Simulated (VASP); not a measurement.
# YSi2Os2 (I4/mmm) in VASP: a series of runs, part 2 of 2

VASP 6.6.1. The steps go on from the part before.

### 3 Single point, r2SCAN

This run uses another cell than the first one, of 17.37 Å³/atom.

Contents of POSCAR:

```
YSi2Os2
1.0
   -2.1111940600      2.1111940600      4.8704390500
    2.1111940600     -2.1111940600      4.8704390500
    2.1111940600      2.1111940600     -4.8704390500
Y Si Os
1 2 2
Direct
    0.0000000000      0.0000000000      0.0000000000
    0.3674882361      0.3674882361      0.0000000000
    0.6325117639      0.6325117639      0.0000000000
    0.7500000000      0.2500000000      0.5000000000
    0.2500000000      0.7500000000      0.5000000000
```

Contents of INCAR.step1:

```
SYSTEM = YSi2Os2
ALGO = Normal
EDIFF = 1E-4
ENCUT = 520
GGA = PE
ISMEAR = -1
LASPH = .True.
LCHARG = .False.
LREAL = .False.
LWAVE = .True.
NBANDS = 26
NELM = 60
PREC = Accurate
SIGMA = 0.1
```

Contents of INCAR.step2:

```
SYSTEM = YSi2Os2
ALGO = Normal
EDIFF = 1E-6
ENCUT = 520
ISIF = 2
ISMEAR = -1
ISTART = 1
LASPH = .True.
LCHARG = .False.
LMIXTAU = .True.
LREAL = .False.
LWAVE = .False.
METAGGA = R2SCAN
NBANDS = 26
NELM = 60
PREC = Accurate
SIGMA = 0.1
```

Contents of KPOINTS:

```
k-points
0
Gamma
  11 11 11
  0 0 0
```

Potentials or basis: VASP PAW PBE potentials, release 64 (Y_sv, Si, Os).

Run with:

```
$ cat potpaw_PBE.64/Y_sv/POTCAR potpaw_PBE.64/Si/POTCAR potpaw_PBE.64/Os/POTCAR > POTCAR
$ cp INCAR.step1 INCAR
$ mpirun -np 1 vasp_std > vasp.out
$ cp INCAR.step2 INCAR
$ mpirun -np 1 vasp_std > vasp.out
```

OUTCAR:

```text
SYSTEM = YSi2Os2
   EDIFF = 1E-6
   ENCUT = 520
   ISIF = 2
   ISMEAR = -1
   ISTART = 1
   LASPH = .True.
   LREAL = .False.
   METAGGA = R2SCAN
   NELM = 60
   PREC = Accurate

 ion  position               nearest neighbor table
   1  0.000  0.000  0.000-   4 3.22   5 3.22   4 3.22   5 3.22   4 3.22   5 3.22   4 3.22   5 3.22
                             3 3.25   3 3.25   2 3.25   2 3.25   3 3.25   2 3.25   3 3.25   2 3.25
   2  0.367  0.367  0.000-   4 2.40   5 2.40   5 2.40   4 2.40   3 2.58   1 3.25   1 3.25   1 3.25
                             1 3.25   1 3.58
   3  0.633  0.633  0.000-   5 2.40   4 2.40   4 2.40   5 2.40   2 2.58   1 3.25   1 3.25   1 3.25
                             1 3.25   1 3.58
   4  0.750  0.250  0.500-   2 2.40   3 2.40   2 2.40   3 2.40   5 2.99   5 2.99   5 2.99   5 2.99
                             1 3.22   1 3.22   1 3.22   1 3.22
[... 903 lines left out ...]
  Total       -3.2370857     -3.2370857     -3.1865893      0.0000000      0.0000000      0.0000000
  in kB      -59.7283295    -59.7283295    -58.7966069      0.0000000      0.0000000      0.0000000
  external PRESSURE =     -59.4177553 kB  Pullay stress =       0.0000000 kB

 VOLUME and BASIS-vectors are now :
 -----------------------------------------------------------------------------
  energy-cutoff  :      520.00
  volume of cell :       86.83
      direct lattice vectors                 reciprocal lattice vectors
    -2.111194060  2.111194060  4.870439050     0.000000000  0.236832800  0.102660149
     2.111194060 -2.111194060  4.870439050     0.236832800  0.000000000  0.102660149
     2.111194060  2.111194060 -4.870439050     0.236832800  0.236832800  0.000000000

 POSITION                                       TOTAL-FORCE (eV/Angst)
 -----------------------------------------------------------------------------------
      0.00000      0.00000      0.00000        -0.000000     -0.000000      0.000000
      0.00000      0.00000      3.57966         0.000000      0.000000      0.052999
      0.00000      0.00000      6.16122         0.000000      0.000000     -0.052999
      0.00000      2.11119      2.43522        -0.000000     -0.000000      0.000000
      2.11119      0.00000      2.43522        -0.000000     -0.000000      0.000000
 -----------------------------------------------------------------------------------
    total drift:                               -0.000000     -0.000000     -0.000000

  FREE ENERGIE OF THE ION-ELECTRON SYSTEM (eV)
  ---------------------------------------------------
  free  energy   TOTEN  =      -147.8264529506 eV

  energy  without entropy=     -147.7406727279  energy(sigma->0) =     -147.78356284
```

OUTCAR.step1:

```text
SYSTEM = YSi2Os2
   EDIFF = 1E-4
   ENCUT = 520
   GGA = PE
   ISMEAR = -1
   LASPH = .True.
   LREAL = .False.
   NELM = 60
[... 931 lines left out ...]
      0.00000      0.00000      6.16122        -0.000000     -0.000000     -0.395699
      0.00000      2.11119      2.43522         0.000000      0.000000     -0.000000
      2.11119      0.00000      2.43522         0.000000      0.000000      0.000000
 -----------------------------------------------------------------------------------
    total drift:                               -0.000000     -0.000000     -0.000000

  FREE ENERGIE OF THE ION-ELECTRON SYSTEM (eV)
  ---------------------------------------------------
  free  energy   TOTEN  =       -43.3861752129 eV

  energy  without entropy=      -43.2945827210  energy(sigma->0) =      -43.34037897
```

It took 12 min on 1 thread of Intel Xeon 6975P-C (Granite Rapids), shared host; peak memory 0.51 GiB.

What came out:

```
Free energy            : -147.8265 eV
Pressure               : -5.9 GPa
Largest force          : 0.053 eV/Å
Band gap on the k mesh : zero (an odd number of electrons rules out a gap without spin polarisation)
```

Forces on the atoms (eV/Å):
```
Y    0.000  0.000  0.000
Si   0.000  0.000  0.053
Si   0.000  0.000 -0.053
Os   0.000  0.000  0.000
Os   0.000  0.000  0.000
```

Stress tensor (GPa, compression positive):
```
-5.97  0.00  0.00
 0.00 -5.97  0.00
 0.00  0.00 -5.88
```

Caveat: the cell stands under tension; the PAW data sets were made with another functional, which shifts forces and pressure a little; spin-orbit coupling is left out, which moves the levels of the heavy elements.

### 4 Relaxation of cell and atoms, r2SCAN

This run uses another cell than the first one, of 16.57 Å³/atom.

Contents of POSCAR:

```
YSi2Os2
1.0
   -2.0677000000      2.0677000000      4.8454000000
    2.0677000000     -2.0677000000      4.8454000000
    2.0677000000      2.0677000000     -4.8454000000
Y Si Os
1 2 2
Direct
    0.0000000000      0.0000000000      0.0000000000
    0.3750000000      0.3750000000      0.0000000000
    0.6250000000      0.6250000000      0.0000000000
    0.7500000000      0.2500000000      0.5000000000
    0.2500000000      0.7500000000      0.5000000000
```

Contents of INCAR.step1:

```
SYSTEM = YSi2Os2
PREC = Accurate ; ENCUT = 600
ISMEAR = -1 ; SIGMA = 0.1
LREAL = .FALSE. ; LASPH = .TRUE.
NELM = 100 ; GGA = PE
ALGO = Normal ; EDIFF = 1E-4
LWAVE = .TRUE. ; LCHARG = .FALSE.
```

Contents of INCAR.step2:

```
SYSTEM = YSi2Os2
PREC = Accurate ; ENCUT = 600
EDIFF = 1E-6 ; ISMEAR = -1
SIGMA = 0.1 ; LREAL = .FALSE.
LASPH = .TRUE. ; NELM = 100
ALGO = Normal ; ISIF = 3
LWAVE = .FALSE. ; LCHARG = .FALSE.
METAGGA = R2SCAN ; LMIXTAU = .TRUE.
IBRION = 2 ; NSW = 80
EDIFFG = -0.01 ; ISTART = 1
```

Contents of KPOINTS:

```
regular mesh
0
G
  8 8 8
  0 0 0
```

Run with:

```
$ cat potpaw_PBE.64/Y_sv/POTCAR potpaw_PBE.64/Si/POTCAR potpaw_PBE.64/Os/POTCAR > POTCAR
$ cp INCAR.step1 INCAR
$ mpirun -np 1 vasp_std > vasp.out
$ cp INCAR.step2 INCAR
$ mpirun -np 1 vasp_std > vasp.out
```

Run time: 1.9 h. Hardware: 1 thread of AMD EPYC 7R13, shared host; peak memory 0.47 GiB.

Results (log left out):

```yaml
Free_energy: -147.8891 eV
Relaxed_volume: 16.73 Å³/atom
Relaxed_cell: a = 5.637 Å, b = 5.637 Å, c = 5.637 Å, α = 136.54°, β = 136.54°, γ = 63.15°
Space_group_after_relaxing_to_0.1_Å: I4/mmm (No. 139)
Energy_gained_by_relaxing: 5.7 meV/atom
Ionic_steps: 7
Pressure_after_relaxing: 0.0 GPa
Band_gap_on_the_k_mesh: zero (an odd number of electrons rules out a gap without spin polarisation)
```

Step by step:
```
step  energy change (eV)  largest force (eV/Å)  pressure (GPa)  volume (Å³)
   1              0.0000                0.5679            0.47        82.86
   2             -0.0222                0.1608            0.05        83.45
   3             -0.0252                0.0401           -0.14        83.77
   4             -0.0284                0.0200           -0.03        83.68
   5             -0.0284                0.0169           -0.01        83.66
   6             -0.0284                0.0167           -0.01        83.66
   7             -0.0285                0.0002           -0.03        83.65
```

Final structure:
```
CELL_PARAMETERS angstrom
-2.08684 2.08684 4.80217
2.08684 -2.08684 4.80217
2.08684 2.08684 -4.80217
ATOMIC_POSITIONS crystal
Y 0.00000 0.00000 0.00000
Si 0.37038 0.37038 0.00000
Si 0.62962 0.62962 0.00000
Os 0.75000 0.25000 0.50000
Os 0.25000 0.75000 0.50000
```

Levels at points of the mesh, in eV from the Fermi level:
```tsv
k point	band 15	band 16	band 17	band 18	band 19	band 20
(0.00, 0.00, 0.00)	-0.81	-0.43	-0.43	-0.18	0.32	2.49
(0.50, 0.00, 0.00)	-2.11	-1.95	-0.97	-0.25	1.16	2.94
(0.50, 0.50, 0.00)	-2.26	-1.01	-0.69	-0.56	-0.41	2.58
(0.50, 0.50, 0.50)	0.23	0.48	0.48	1.08	2.49	2.73
```

Caveat: the PAW data sets were made with another functional, which shifts forces and pressure a little; spin-orbit coupling is left out, which moves the levels of the heavy elements.

### 5 Overview

```csv
task,cell,k mesh,cutoff (eV),gap on the mesh (eV),pressure (GPa),largest force (eV/Å)
single point,"a = 5.676 Å, angles 136.6, 136.6, 63.0°, 5 atoms, atomic positions A",11 × 11 × 11,520,none,-3.0,0.06
single point,"a = 5.713 Å, angles 136.6, 136.6, 63.0°, 5 atoms, atomic positions B",11 × 11 × 11,520,none,-5.9,0.05
relaxation of cell and atoms,"relaxed from a = 5.659 Å, angles 137.1, 137.1, 62.2°, 5 atoms, atomic positions C",8 × 8 × 8,600,none,0.0,-
```

Alike in all rows: level r2SCAN; potentials or basis VASP PAW PBE potentials, release 64 (Y_sv, Si, Os); no spin polarisation; smearing fermi-dirac 0.1 eV.

Caveats: the PAW data sets were made with another functional, which shifts forces and pressure a little; spin-orbit coupling is left out, which moves the levels of the heavy elements; the cell stands under tension (at least some runs).

Total energies depend on the potentials used, so only differences within one code and one set of settings carry meaning.
